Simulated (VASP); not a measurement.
# MoW2S6 in VASP: single point with PBEsol

Aim: the single point of MoW2S6 with PBEsol.

Everything below comes from runs of VASP 6.6.1. Logs are shortened: lines on timing, memory, paths and dates and some standing lists are left out, and cuts for length are marked.

### Step 1. The cell of the first run

The cell holds a slab with vacuum, 9 atoms: a = 3.144 Å, b = 3.144 Å, c = 27.732 Å, α = 90.00°, β = 90.00°, γ = 120.00°.

### Step 2. Single point, PBEsol

Contents of INCAR:

```
  ALGO = Normal
  EDIFF = 1E-6
  ENCUT = 500
  GGA = PS
  GGA_COMPAT = F
  ISIF = 2
  ISMEAR = -1
  LASPH = T
  LCHARG = F
  LREAL = F
  LWAVE = F
  NBANDS = 49
  NELM = 120
  PREC = Accurate
  SIGMA = 0.03
```

Contents of KPOINTS:

```
k-points
0
Gamma
  9 9 2
```

Contents of POSCAR:

```
MoW2S6
1.0
    3.1438868720      0.0000000000      0.0000000000
   -1.5719434360      2.7226858978      0.0000000000
    0.0000000000      0.0000000000     27.7324717132
Mo W S
1 2 6
Direct
    0.3333333333      0.6666666667      0.0000000000
    0.0000000000      0.0000000000      0.7718885572
    0.0000000000      0.0000000000      0.2281114428
    0.0000000000      0.0000000000      0.0561861199
    0.3333333333      0.6666666667      0.7153555870
    0.3333333333      0.6666666667      0.1715349008
    0.3333333333      0.6666666667      0.8284650992
    0.3333333333      0.6666666667      0.2846444130
    0.0000000000      0.0000000000      0.9438138801
```

Potentials or basis: VASP PAW PBE potentials, release 64 (Mo_sv, W_sv, S).

Started as:

```sh
$ cat potpaw_PBE.64/Mo_sv/POTCAR potpaw_PBE.64/W_sv/POTCAR potpaw_PBE.64/S/POTCAR > POTCAR
$ mpirun -np 1 vasp_std > vasp.out
```

OUTCAR:

```text
EDIFF = 1E-6
   ENCUT = 500
   GGA = PS
   ISIF = 2
   ISMEAR = -1
   LASPH = T
   LREAL = F
   NELM = 120
   PREC = Accurate

 ion  position               nearest neighbor table
   1  0.333  0.667  0.000-   4 2.39   9 2.39   4 2.39   9 2.39   4 2.39   9 2.39
   2  0.000  0.000  0.772-   5 2.40   5 2.40   5 2.40   7 2.40   7 2.40   7 2.40
   3  0.000  0.000  0.228-   8 2.40   8 2.40   8 2.40   6 2.40   6 2.40   6 2.40
   4  0.000  0.000  0.056-   1 2.39   1 2.39   1 2.39
   5  0.333  0.667  0.715-   2 2.40   2 2.40   2 2.40
   6  0.333  0.667  0.172-   3 2.40   3 2.40   3 2.40
   7  0.333  0.667  0.828-   2 2.40   2 2.40   2 2.40
   8  0.333  0.667  0.285-   3 2.40   3 2.40   3 2.40
   9  0.000  0.000  0.944-   1 2.39   1 2.39   1 2.39

  LATTYP: Found a hexagonal cell.
 ALAT       =     3.1438868720
 C/A-ratio  =     8.8210781247

  Lattice vectors:

 A1 = (   3.1438868720,   0.0000000000,   0.0000000000)
 A2 = (  -1.5719434360,   2.7226858978,   0.0000000000)
 A3 = (   0.0000000000,   0.0000000000,  27.7324717132)

Analysis of symmetry for initial positions (statically):
=====================================================================
 Subroutine PRICEL returns:
 Original cell was already a primitive cell.

 Routine SETGRP: Setting up the symmetry group for a
 hexagonal supercell.

 Subroutine GETGRP returns: Found 12 space group operations
 (whereof 12 operations were pure point group operations)
 out of a pool of 24 trial point group operations.

The static configuration has the point symmetry D_3h.

Analysis of symmetry for dynamics (positions and initial velocities):
=====================================================================
 Subroutine PRICEL returns:
 Original cell was already a primitive cell.

 Routine SETGRP: Setting up the symmetry group for a
 hexagonal supercell.

 Subroutine GETGRP returns: Found 12 space group operations
 (whereof 12 operations were pure point group operations)
 out of a pool of 24 trial point group operations.

The dynamic configuration has the point symmetry D_3h.

 Subroutine INISYM returns: Found 12 space group operations
 (whereof 12 operations are pure point group operations),
 and found     1 'primitive' translations
[... 108 lines left out ...]
   EDIFF  = 0.1E-05   stopping-criterion for ELM
   LREAL  =      F    real-space projection
   EDIFFG = 0.1E-04   stopping-criterion for IOM
   NSW    =      0    number of steps for IOM
   IBRION =     -1    ionic relax: 0-MD 1-quasi-New 2-CG
   NFREE  =      0    steps in history (QN), initial steepest desc. (CG)
   ISIF   =      2    stress and relaxation
   ISYM   =      2    0-nonsym 1-usesym 2-fastsym
   POTIM  = 0.5000    time-step for ionic-motion
   TEBEG  =    0.0;   TEEND  =   0.0 temperature during run
   PSTRESS=    0.0 pullay stress
   NELECT =      78.0000    total number of electrons
   NUPDOWN=      -1.0000    fix difference up-down
   EMIN   =  10.00;   EMAX   =-10.00  energy-range for DOS
   EFERMI =   0.00;   METHOD = LEGACY
   ISMEAR =    -1;   SIGMA  =   0.03  broadening in eV -4-tet -1-fermi 0-gaus
   EFERMI_NEDOS =   21; number of points for ismear=-14 and -15
   IALGO  =     38    algorithm
   IMIX   =      4    mixing-type and parameters
     AMIX     =   0.40;   BMIX     =  1.00
     AMIX_MAG =   1.60;   BMIX_MAG =  1.00
  volume/ion in A,a.u.               =      26.38       177.99
  Fermi-wavevector in a.u.,A,eV,Ry     =   1.129680  2.134785 17.363434  1.276176
  Thomas-Fermi vector in A             =   2.266374
   LORBIT       =      0    0 simple, 1 ext, 2 COOP (PROOUT), +10 PAW based schemes
   GGA     = PS    functional components
   LHFCALC =     F    Hartree Fock is set to
   AEXX    =    0.0000 exact exchange contribution
   IVDW    =     0    specifies the selected vdW correction
   LEPSILON=     F    determine dielectric tensor
   LRPA    =     F    only Hartree local field effects (RPA)
 non-spin polarized calculation
  energy-cutoff  :      500.00
  volume of cell :      237.38
 maximum number of plane-waves:      6050
 NGX is ok and might be reduce to    24
   NGX = 11   NGY = 11   NGZ =101

 number of electron      77.9999992 magnetization

 Free energy of the ion-electron system (eV)
  ---------------------------------------------------
  ext. energy  EPLUGINS =         0.00000000
  ---------------------------------------------------
  free energy    TOTEN  =       -73.97764978 eV

  energy without entropy =      -73.97764978  energy(sigma->0) =      -73.97764978

 E-fermi :   3.6422     XC(G=0):  -7.7956

 val. band max:        3.0395788154   @ k =   0.0000   0.0000   0.5000
 cond. band min:       4.3074222265   @ k =   0.3333   0.3333   0.5000
 fundamental gap:      1.2678434111
 Fermi energy:         3.6421975623

 k-point     1 :       0.0000    0.0000    0.0000
  band No.  band energies     occupation
      1     -71.1797      2.00000
      2     -71.1796      2.00000
      3     -58.1909      2.00000
      4     -35.4596      2.00000
      5     -35.4596      2.00000
      6     -35.2623      2.00000
[... 1237 lines left out ...]
     48       6.8698      0.00000
     49       7.5495      0.00000

------------------------ aborting loop because EDIFF is reached ----------------------------------------

  FORCE on cell =-STRESS in cart. coord.  units (eV):
  Direction    XX          YY          ZZ          XY          YZ          ZX
  --------------------------------------------------------------------------------------
  -------------------------------------------------------------------------------------
  Total        0.1006312      0.1006312      0.0048851      0.0000000     -0.0000000     -0.0000000
  in kB        0.6791882      0.6791882      0.0329708      0.0000000     -0.0000000     -0.0000000
  external PRESSURE =       0.4637824 kB  Pullay stress =       0.0000000 kB

 VOLUME and BASIS-vectors are now :
 -----------------------------------------------------------------------------
  energy-cutoff  :      500.00
  volume of cell :      237.38
      direct lattice vectors                 reciprocal lattice vectors
     3.143886872  0.000000000  0.000000000     0.318077603  0.183642190  0.000000000
    -1.571943436  2.722685898  0.000000000     0.000000000  0.367284379  0.000000000
     0.000000000  0.000000000 27.732471713     0.000000000  0.000000000  0.036058813

 POSITION                                       TOTAL-FORCE (eV/Angst)
 -----------------------------------------------------------------------------------
     -0.00000      1.81512      0.00000        -0.000000     -0.000000      0.000000
      0.00000      0.00000     21.40638        -0.000000     -0.000000     -0.000807
      0.00000      0.00000      6.32609        -0.000000     -0.000000      0.000807
      0.00000      0.00000      1.55818         0.000000     -0.000000      0.001335
     -0.00000      1.81512     19.83858         0.000000     -0.000000     -0.014108
     -0.00000      1.81512      4.75709         0.000000     -0.000000     -0.014978
     -0.00000      1.81512     22.97538         0.000000     -0.000000      0.014978
     -0.00000      1.81512      7.89389        -0.000000      0.000000      0.014108
      0.00000      0.00000     26.17429         0.000000     -0.000000     -0.001335
 -----------------------------------------------------------------------------------
    total drift:                                0.000001     -0.000000     -0.000000

  FREE ENERGIE OF THE ION-ELECTRON SYSTEM (eV)
  ---------------------------------------------------
  free  energy   TOTEN  =       -73.9776497778 eV

  energy  without entropy=      -73.9776497778  energy(sigma->0) =      -73.97764978
```

stdout:

```text
POSCAR found type information on POSCAR MoW S
 POSCAR found :  3 types and       9 ions
 scaLAPACK will be used
 -----------------------------------------------------------------------------
|                                                                             |
|                                                                             |
|     You enforced a specific xc type in the INCAR file but a different       |
|     I HOPE YOU KNOW WHAT YOU ARE DOING!                                     |
|                                                                             |
 -----------------------------------------------------------------------------

 LDA part: xc-table for (Slater+PW92), standard interpolation
 POSCAR, INCAR and KPOINTS ok, starting setup
 FFT: planning ... GRIDC
 FFT: planning ... GRID_SOFT
 FFT: planning ... GRID
 WAVECAR not read
 entering main loop
```

Run time: 14 min. Hardware: 1 thread of Oxide Virtual Turin-like, shared host; peak memory 0.45 GiB.

What came out:

| Item | Value |
| --- | --- |
| Free energy | -73.9776 eV |
| Largest force | 0.015 eV/Å |
| Band gap on the k mesh | 1.27 eV (least direct gap 1.58 eV) |

Forces in eV/Å, atoms in the order of the input:
```
Mo   0.000  0.000  0.000
W    0.000  0.000 -0.001
W    0.000  0.000  0.001
S    0.000  0.000  0.001
S    0.000  0.000 -0.014
S    0.000  0.000 -0.015
S    0.000  0.000  0.015
S    0.000  0.000  0.014
S    0.000  0.000 -0.001
```

Levels at points of the mesh, in eV from the valence-band top:
```csv
k point,band 37,band 38,band 39,band 40,band 41,band 42
"(0.00, 0.00, 0.00)",-0.79,-0.25,0.00,2.35,2.35,2.61
"(0.00, 0.00, 0.50)",-0.79,-0.25,0.00,2.35,2.35,2.61
```

Caveat: there is no dipole correction, which matters where the two faces differ; the PAW data sets were made with another functional, which shifts forces and pressure a little; spin-orbit coupling is left out, which moves the levels of the heavy elements.
